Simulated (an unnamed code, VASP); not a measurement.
## ZrO2 in two plane-wave programs

Aim: how closely do two programs agree when they are given the same cell, functional and k mesh? Of the first pair: The structure shown is frame 27 of the unnamed code's trajectory.

Main program and level: unnamed code; plane waves, with VASP 6.6.1 beside it; PBE.

## (1) The starting structure

The cell holds 126 atoms: 84 O and 42 Zr. Its edges and angles: a = 12.282 Å, b = 12.282 Å, c = 12.282 Å, α = 90.0°, β = 90.0°, γ = 90.0°. As first built, before any earlier steps moved the atoms or strained the cell (in the runner's words): 126 atoms (84 O, 42 Zr) placed at random at 4.46 g/cm^3, melted at 4500 K for 20 ps at fixed volume with the Morse and Coulomb pair potential with partial charges (Pedone, Malavasi, Menziani, Cormack and Segre, J. Phys. Chem. B 110, 11780 (2006)). Snapshot at the end of a hold of 20 ps at 3073 K and zero pressure.

## (2) the unnamed code: dynamics, PBE

The unnamed code runs on its default PAW (the set named soft_2) files.

One frame of this run of dynamics is then solved in both programs, so the motion causes no difference.

input.yaml reads:

```yaml
crystal:
  lattice:
    - [12.28163, 0.0, 0.0]
    - [0.0, 12.28163, 0.0]
    - [0.0, 0.0, 12.28163]
  atoms:
    - { symbol: O, position: [0.05788, 0.51539, 0.82184] }
    - { symbol: O, position: [0.72915, 0.49771, 0.9372] }
    - { symbol: O, position: [0.41887, 0.3433, 0.6855] }
    - { symbol: O, position: [0.85943, 0.70711, 0.49919] }
    - { symbol: O, position: [0.80076, 0.71528, 0.04691] }
    - { symbol: O, position: [0.48977, 0.31156, 0.46843] }
    - { symbol: O, position: [0.64201, 0.918, 0.00149] }
    - { symbol: O, position: [0.27994, 0.19021, 0.50356] }
    - { symbol: O, position: [0.3492, 0.17052, 0.86255] }
    - { symbol: O, position: [0.10855, 0.31261, 0.18344] }
    - { symbol: O, position: [0.64303, 0.25421, 0.0406] }
    - { symbol: O, position: [0.20927, 0.97418, 0.43517] }
    - { symbol: O, position: [0.40283, 0.67774, 0.63477] }
    - { symbol: O, position: [0.58348, 0.53876, 0.64216] }
    - { symbol: O, position: [0.96063, 0.89167, 0.4194] }
    - { symbol: O, position: [0.25513, 0.12245, 0.28699] }
    - { symbol: O, position: [0.28749, 0.83102, 0.58522] }
    - { symbol: O, position: [0.55765, 0.47252, 0.12544] }
    - { symbol: O, position: [0.05503, 0.18333, 0.37953] }
    - { symbol: O, position: [0.88307, 0.30313, 0.98946] }
    - { symbol: O, position: [0.84466, 0.09536, 0.59386] }
    - { symbol: O, position: [0.31067, 0.92323, 0.11695] }
    - { symbol: O, position: [0.24771, 0.0428, 0.69374] }
    - { symbol: O, position: [0.811, 0.61905, 0.73724] }
    - { symbol: O, position: [0.50334, 0.00956, 0.60528] }
    - { symbol: O, position: [0.08927, 0.37048, 0.48557] }
    - { symbol: O, position: [0.82208, 0.30273, 0.41152] }
    - { symbol: O, position: [0.04202, 0.15498, 0.60963] }
    - { symbol: O, position: [0.06809, 0.70708, 0.25677] }
    - { symbol: O, position: [0.70573, 0.27354, 0.56747] }
[... 90 atom lines left out ...]
    - { symbol: Zr, position: [0.82989, 0.51635, 0.36262] }
    - { symbol: Zr, position: [0.71218, 0.82332, 0.67937] }
    - { symbol: Zr, position: [0.10315, 0.92669, 0.04348] }
    - { symbol: Zr, position: [0.6752, 0.2829, 0.38253] }
    - { symbol: Zr, position: [0.1002, 0.13616, 0.24123] }
    - { symbol: Zr, position: [0.92934, 0.13372, 0.99126] }
kpoints:
  mp_grid: { grid: [1, 1, 1] }
hamiltonian:
  xc: pbe
scf:
  occupations: { method: gaussian, width: 0.05 }
output:
  forces: true
md:
  timestep: 1.0
  n_steps: 80
  ensemble: nvt_nose_hoover
  temperature: 900
  initial_velocities: maxwell_boltzmann
  seed: 1369
```

Run with:

```sh
$ dft run input.yaml --threads 4 --pin off --max-ram 8192MiB --backend cpu --events-out ev --progress --plain --runs-dir out
```

Numbers of over 12 decimals in the logs are rounded to 6 here.

Output:

```text
Warning: md: disabling space-group detection — thermal motion breaks the input geometry's symmetry, so no spatial operation reduces the k-mesh or symmetrises the density; time reversal is kept, so that k and −k are solved as one point where they differ and the mesh holds both, and exact exchange and, on two spinor components, a DFT+U term hold to it where the run has them: on two components no moment then forms, and  [...]
Engine: dft, aarch64-unknown-linux-gnu
Pseudopotentials: kind: paw
Pseudopotential: O, paw, valence charge 6, recommended cutoff 420 eV (normal), O.paw
Pseudopotential: Zr, paw, valence charge 12, recommended cutoff 420 eV (normal), Zr.paw
Functional definition: PBE
  parameter kappa = 0.804
  parameter beta = 0.066725
  exchange = pbe_x(kappa = kappa, mu = beta*pi^2/3)
  correlation = pbe_c(beta = beta)
Crystal: 126 atoms, lattice volume = 1852.542 Å³
Basis set: ecut = 420 eV, 36257 PW (Γ), exchange–correlation on 180×180×180 points (8 copies of the dense FFT grid, shifted against one another)
Bands: 630, of which v1, the nominal top of the filled ones, is band 504 counted from 1 (503 counted from 0)
Symmetry: 1 space group operations
k-points: 1
Non-local potential: O, projectors of the file, l = 0: 2, l = 1: 2, l = 2: 1
Non-local potential: Zr, projectors of the file, l = 0: 3, l = 1: 2, l = 2: 2, l = 3: 2
PAW form: soft (Blöchl's): semilocal exchange-correlation on the pseudo side does not see the compensation charge
PAW one-centre angular grid: O, 110 points (default); XC on 64 Gauss nodes
PAW one-centre angular grid: Zr, 590 points (default); XC on 64 Gauss nodes
Initial density: superposition of atomic densities (neutral atoms: chi_scale 0, normalization atom), corrected by the library's trained network
Initial wavefunctions: pseudopotential atomic-orbital guess
Functional: x = pbe(κ = 0.804, μ = 0.219515), c = pbe(β = 0.066725)
SCF iter   1: F=—  HF=-223549.334319 eV  |F-HF|=—  |Δ(HF+E_count)|=         —  Δρ=5.14e-3  dr2=5.01e-1  ethr=1.77e-3  ⟨swp⟩=4.0  Hψ=2321  notcnv=0  defer=47
preconditioner: auto → Resta (q_TF=auto, 2.465 Å⁻¹)  ε∞=5.9  [insulator: Δε(μ)=1.545 eV  Ē_g=10.128 eV  σ=0.050 eV  W_gap=1.00  n_scr=460 (ndim 8)  ℏωp=22.4 eV  f_vac=0.102  D(μ)=0.00/eV (n_scr^D=0)  ε∞_Penn≈5.9]
SCF iter   2: F=—  HF=-223549.273478 eV  |F-HF|=—  |Δ(HF+E_count)|=   6.08e-2  Δρ=2.81e-3  dr2=1.07e-1  ethr=4.97e-5  ⟨swp⟩=2.0  Hψ=986  notcnv=0  defer=51
SCF iter   3: F=—  HF=-223549.269812 eV  |F-HF|=—  |Δ(HF+E_count)|=   3.67e-3  Δρ=1.32e-3  dr2=4.10e-2  ethr=1.06e-5  ⟨swp⟩=2.0  Hψ=779  notcnv=0  defer=51
SCF iter   4: F=—  HF=-223549.270260 eV  |F-HF|=—  |Δ(HF+E_count)|=   4.48e-4  Δρ=4.90e-4  dr2=5.06e-3  ethr=4.07e-6  ⟨swp⟩=2.0  Hψ=767  notcnv=0  defer=51
SCF iter   5: F=—  HF=-223549.270374 eV  |F-HF|=—  |Δ(HF+E_count)|=   1.15e-4  Δρ=2.78e-4  dr2=1.65e-3  ethr=5.02e-7  ⟨swp⟩=2.0  Hψ=994  notcnv=0  defer=120
SCF iter   6: F=—  HF=-223549.270509 eV  |F-HF|=—  |Δ(HF+E_count)|=   1.35e-4  Δρ=1.00e-4  dr2=2.33e-4  ethr=1.64e-7  ⟨swp⟩=2.0  Hψ=767  notcnv=0  defer=120
SCF iter   7: F=—  HF=-223549.270582 eV  |F-HF|=—  |Δ(HF+E_count)|=   7.31e-5  Δρ=7.91e-5  dr2=1.26e-4  ethr=2.31e-8  ⟨swp⟩=3.0  Hψ=949  notcnv=0  defer=120
SCF iter   8: F=—  HF=-223549.270609 eV  |F-HF|=—  |Δ(HF+E_count)|=   2.74e-5  Δρ=2.00e-5  dr2=9.57e-6  ethr=1.25e-8  ⟨swp⟩=3.0  Hψ=768  notcnv=0  defer=120
SCF iter   9: F=—  HF=-223549.276888 eV  |F-HF|=—  |Δ(HF+E_count)|=   6.28e-3  Δρ=1.78e-5  dr2=6.01e-6  ethr=9.49e-10  ⟨swp⟩=3.0  Hψ=999  notcnv=0  defer=120
SCF iter  10: F=—  HF=-223549.276889 eV  |F-HF|=—  |Δ(HF+E_count)|=   6.39e-7  Δρ=5.69e-6  dr2=7.20e-7  ethr=5.96e-10  ⟨swp⟩=2.0  Hψ=846  notcnv=0  defer=120
SCF iter  11: F=—  HF=-223549.276889 eV  |F-HF|=—  |Δ(HF+E_count)|=   5.40e-7  Δρ=3.40e-6  dr2=2.40e-7  ethr=7.14e-11  ⟨swp⟩=3.0  Hψ=834  notcnv=0  defer=120
SCF iter  12: F=-223549.276889 eV  HF=-223549.276889 eV  |F-HF|=5.18e-9  |Δ(HF+E_count)|=   5.06e-8  Δρ=1.53e-6  dr2=5.04e-8  ethr=9.92e-12  ⟨swp⟩=4.0  Hψ=1511  notcnv=0
SCF 1 converged in 12 iterations: F = -223549.276889 eV  dr2 = 5.04e-8
  greatest PAW one-centre occupation: 0.995 electrons in one spin orbital (limit 2), on the Zr atom at site 85 (counted from 0), in its partial waves of l = 0
md step     0: t =     0.00 fs  T =   900.0 K  F+E_penalty+E_count = -223549.27688938 eV  E_kin = 14.541750 eV  conserved = -223534.73513950 eV  (12 SCF iters)
Initial density: handed on by an earlier stage of this run
Initial wavefunctions: those handed on with the density
[...]
SCF iter   4: F=—  HF=-223560.622539 eV  |F-HF|=—  |Δ(HF+E_count)|=   7.39e-4  Δρ=1.24e-4  dr2=2.82e-4  ethr=4.71e-7  ⟨swp⟩=2.0  Hψ=963  notcnv=0
SCF iter   5: F=—  HF=-223560.622599 eV  |F-HF|=—  |Δ(HF+E_count)|=   6.08e-5  Δρ=6.70e-5  dr2=8.23e-5  ethr=2.80e-8  ⟨swp⟩=2.0  Hψ=994  notcnv=0
SCF iter   6: F=—  HF=-223560.629217 eV  |F-HF|=—  |Δ(HF+E_count)|=   6.62e-3  Δρ=2.34e-5  dr2=9.68e-6  ethr=8.17e-9  ⟨swp⟩=2.0  Hψ=965  notcnv=0
SCF iter   7: F=—  HF=-223560.629223 eV  |F-HF|=—  |Δ(HF+E_count)|=   5.54e-6  Δρ=1.19e-5  dr2=2.80e-6  ethr=9.61e-10  ⟨swp⟩=2.0  Hψ=895  notcnv=0
SCF iter   8: F=—  HF=-223560.629223 eV  |F-HF|=—  |Δ(HF+E_count)|=   5.15e-7  Δρ=5.24e-6  dr2=5.61e-7  ethr=2.78e-10  ⟨swp⟩=3.0  Hψ=959  notcnv=0
SCF iter   9: F=-223560.629224 eV  HF=-223560.629224 eV  |F-HF|=5.58e-8  |Δ(HF+E_count)|=   2.08e-7  Δρ=1.74e-6  dr2=7.22e-8  ethr=9.92e-12  ⟨swp⟩=3.0  Hψ=2026  notcnv=0
SCF 81 converged in 9 iterations: F = -223560.629224 eV  dr2 = 7.22e-8
md step    80: t =    80.00 fs  T =  1314.0 K  F+E_penalty+E_count = -223560.62922373 eV  E_kin = 21.230986 eV  conserved = -223534.74776675 eV  (9 SCF iters)
SCF converged after 9 iterations
Free energy (F): -223560.629224 eV
Harris-Foulkes:  -223560.629224 eV  (|F-HF|=5.58e-8)
Internal energy: -223560.629224 eV  (E = F + TS)
E sigma→0 (E₀):  -223560.629224 eV
Fermi energy:    9.053113 eV
--- Per-component energies (eV) ---
  E_band       = -7043.274305
  E_kinetic    = 28646.066271
  E_local      = -74618.271446  (includes V_loc(G=0)·N_el)
  E_nonlocal   = 7221.348253
  E_hartree    = 26972.969236
  E_xc         = -13014.620111
  E_vxc        = -15956.074256  (∫ρ·V_xc dr)
  E_paw        = -137277.264422  (= ΣΔE_a)
  E_vpaw       = -6282.484203  (= ΣTr[D̂ρ^β])
  E_aug_tail   = 0.205918  (compensation charges beyond the density's cutoff)
  E_ewald      = -61491.062921
  E_smearing   = -0.000000  (= −TS)
  E_closure    = 0.000000  (closes the sum)
  Σ components = -223560.629224   (vs F -223560.629224, Δ=0.00e0)
--- Forces (eV/Å), atoms counted from 1 ---
  atom   1  O      0.73824394     1.87436724     1.57069229
  atom   2  O      1.67292507    -0.09671391    -0.55322102
  atom   3  O     -1.94405422     0.38555736    -0.01843016
  atom   4  O      0.23672411    -1.17930912     0.46237156
  atom   5  O     -1.77905643     1.17039286    -0.92918667
  atom   6  O      0.44069197    -0.29411254    -0.90948439
  atom   7  O      0.52001396     0.47210396     0.80111980
  atom   8  O     -1.27709613    -0.07263532    -0.29521127
  atom   9  O      0.18331622     1.17301294     0.32310426
  atom  10  O     -0.06934247    -2.70041964    -2.44308361
  atom  11  O      1.14211991    -0.27603003     0.70750950
  atom  12  O      0.03486097    -1.04671208    -2.25040590
  atom  13  O      1.35233859    -0.16359022    -0.02739073
  atom  14  O     -0.75521311     0.33175971     0.35278479
  atom  15  O      1.59335960     0.17199469     1.59152757
  atom  16  O     -1.41711253     3.29053858    -1.08697672
  atom  17  O      1.51238159     0.00458713     0.58757376
  atom  18  O     -1.41298264    -1.53048341     0.76932472
  atom  19  O      0.90800367     0.74431393     0.44836549
  atom  20  O     -1.13268855    -0.14799298    -0.97817126
  atom  21  O     -1.02719532     0.01487097    -0.34886561
  atom  22  O     -0.37093893     0.18155902    -0.09662530
  atom  23  O      1.83619607    -1.02944833     1.89623814
  atom  24  O     -1.19653642    -1.06456775     0.34971604
[...]
atom 119  Zr     0.01438267    -0.68507150    -1.76873090
  atom 120  Zr    -0.93056782    -1.39912588     2.43790416
  atom 121  Zr    -0.45111852     0.20761548     0.10652965
  atom 122  Zr     3.09874870     1.21823310     2.57493311
  atom 123  Zr    -2.51731372     0.39657234    -0.05414074
  atom 124  Zr     0.86612603    -0.79777210     0.24956928
  atom 125  Zr     0.52468341     1.25518586     1.39179158
  atom 126  Zr     1.04397290    -2.41851270    -0.67423609
  max |Σ_I F_I| component: 1.83e-4 eV/Å
--- MD trajectory: 80 steps, t = 0.0 → 80.0 fs ---
  final state: T = 1314.0 K   F+E_penalty+E_count = -223560.62922373 eV   E_kin = 21.230986 eV
  conserved energy: peak-to-peak 1.528e-2 eV (1.213e-4 eV/atom) over 80.0 fs
```

Wall time 30 min (4 threads of Arm Neoverse V2, shared host); peak memory 3.3 GiB.

## (3) VASP: single point, PBE, pair 1

The same cell, functional, mesh and smearing now go to VASP, with its own data sets.

Lines of VASP's logs that name or quote its potential files are left out.

INCAR reads:

```
SYSTEM = ZrO2
PREC = Accurate
ENCUT = 520
EDIFF = 1E-06
NELM = 120
ISMEAR = 0
SIGMA = 0.05
LREAL = Auto
ALGO = Normal
GGA = PE
NBANDS = 592
LASPH = .TRUE.
LORBIT = 11
LWAVE = .FALSE.
LCHARG = .FALSE.
ISIF = 2
GGA_COMPAT = .FALSE.
EFERMI = MIDGAP
NCORE = 4
```

POSCAR reads:

```
ZrO2
1.0
   12.2816300000      0.0000000000      0.0000000000
    0.0000000000     12.2816300000      0.0000000000
    0.0000000000      0.0000000000     12.2816300000
O Zr
84 42
Direct
    0.0513042650      0.5136451758      0.8129784076
    0.7594187416      0.5067649815      0.9479360639
    0.4219309652      0.3588123075      0.6625423498
    0.8714478453      0.7101744638      0.4833967478
    0.8013431442      0.7290481801      0.0498549460
    0.5115770464      0.3036160510      0.4632935531
    0.6295011330      0.9204152869      0.0019297113
    0.2979409085      0.1906098783      0.5287653186
    0.3761552823      0.1935248009      0.8500174651
    0.1112393062      0.3005708526      0.1736007354
    0.6387751463      0.2538425274      0.0128484574
    0.2033687711      0.9579673056      0.4244794868
    0.4000364772      0.6720687726      0.6433185172
    0.5898239892      0.5150537836      0.6491239355
    0.9719312502      0.8725470479      0.4280864999
    0.2735956058      0.1165480478      0.2805735069
    0.2867453261      0.8249556451      0.5641922123
    0.5487300953      0.4729665362      0.1048720732
    0.0559779117      0.1986869821      0.4112890553
    0.8879765959      0.3197539740      0.0044920747
    0.8427871545      0.0920317580      0.6119464599
    0.3129307755      0.9275071794      0.0823750593
    0.2403101217      0.0623370025      0.6826374024
    0.7924599585      0.6219288482      0.7229903523
    0.5130426499      0.0038349958      0.5981127912
    0.0890516975      0.3773847608      0.5027264296
    0.8442527580      0.3275379571      0.3990838350
    0.0472657131      0.1391753375      0.6151789298
    0.0833846973      0.6997361099      0.2612926786
    0.6980588082      0.2616997907      0.5562290999
[... 90 atom lines left out ...]
    0.8232783433      0.5255654176      0.3655540836
    0.7092218215      0.8216580372      0.6789245401
    0.1083243837      0.9280445674      0.0411997430
    0.6701227769      0.2937883652      0.3878231147
    0.0936602063      0.1327592510      0.2246444487
    0.9245434034      0.1306259837      0.0059088248
```

KPOINTS reads:

```
Automatic mesh
0
Gamma
1 1 1
0 0 0
```

The projector-augmented-wave data sets are O and Zr_sv (PBE family, release 64).

Run with:

```sh
$ mpirun -np 16 vasp_gam
```

Output:

```text
[banner, memory and clock lines left out]
running   16 mpi-ranks, on    1 nodes
[...]
LDA part: xc-table for (Slater+PW92), standard interpolation
 POSCAR, INCAR and KPOINTS ok, starting setup
[...]
entering main loop
       N       E                     dE             d eps       ncg     rms          rms(c)
DAV:   1     0.139308006569E+05    0.13931E+05   -0.62969E+05  1184   0.179E+03
DAV:   2     0.108968647370E+03   -0.13822E+05   -0.13366E+05  1400   0.530E+02
DAV:   3    -0.132401029156E+04   -0.14330E+04   -0.14262E+04  1464   0.167E+02
DAV:   4    -0.142141362154E+04   -0.97403E+02   -0.97260E+02  2032   0.368E+01
[...]
DAV:  18    -0.115763289229E+04   -0.45066E-05   -0.78499E-06  1296   0.437E-03    0.471E-03
DAV:  19    -0.115763289384E+04   -0.15477E-05   -0.22836E-06   936   0.260E-03    0.225E-03
DAV:  20    -0.115763289447E+04   -0.62842E-06   -0.12687E-06   800   0.173E-03
   1 F= -.11576329E+04 E0= -.11576329E+04  d E =-.667010-104
```

From OUTCAR (step 3):

```text
  FREE ENERGIE OF THE ION-ELECTRON SYSTEM (eV)
  ---------------------------------------------------
  free  energy   TOTEN  =     -1157.6328944693 eV

  energy  without entropy=    -1157.6328944693  energy(sigma->0) =    -1157.63289447
```

The run ends at a pressure of -5.36 GPa, with forces up to 6.1 eV/Å.

## (4) Comparison

Known differences besides the potentials themselves: the cutoff is 420 eV in the unnamed code and 520 eV in VASP (PREC = Accurate, projectors in real space). Total energies have different zeros and are not compared.

Forces on 8 of the 126 atoms, those with the largest forces and the largest differences (eV/Å; atoms numbered as in POSCAR):

```
 atom         unnamed x, y, z            VASP x, y, z
   O9  -1.283, -2.483, -0.244  -1.295, -2.692, -0.217
  O19   1.229, -1.903, -3.772   1.305, -1.936, -3.844
  O23    2.583, -1.579, 2.071    2.607, -1.575, 2.131
  O73    1.871, 3.199, -1.123    1.912, 3.246, -1.134
 Zr88  -3.543, -1.248, -0.671  -3.614, -1.277, -0.643
 Zr96    -0.148, 3.860, 2.170    -0.241, 3.895, 2.254
Zr120    1.448, 4.527, -3.498    1.438, 4.767, -3.546
Zr121    3.243, -2.059, 2.199    3.265, -2.079, 2.237
```

The forces differ by 35 meV/Å r.m.s., which is 2.8 % of the r.m.s. force of 1.247 eV/Å (both taken over all components).

## (5) the unnamed code: dynamics, PBE

One frame of this run of dynamics is then solved in both programs, so the motion causes no difference.

The structure compared here is frame 54 of the unnamed code's trajectory.

This is the run of step 2 again, met here at its other cell.

[end of part 1 of 2]

[Lines on the potential files, build, host, timing and source positions are cut from VASP's logs without a mark.]

[Logs are printed without paths, hosts, clocks, repeated set-up lines and the standing remarks that a program may print on its own settings, such as how far it seeks lower states.]

[Hosts, paths, dates, database ids (printed as entryN), source tags and the programs' standing remarks are cut or masked in the printed files.]

[VASP runs that did not converge can be left out without a line of their own.]
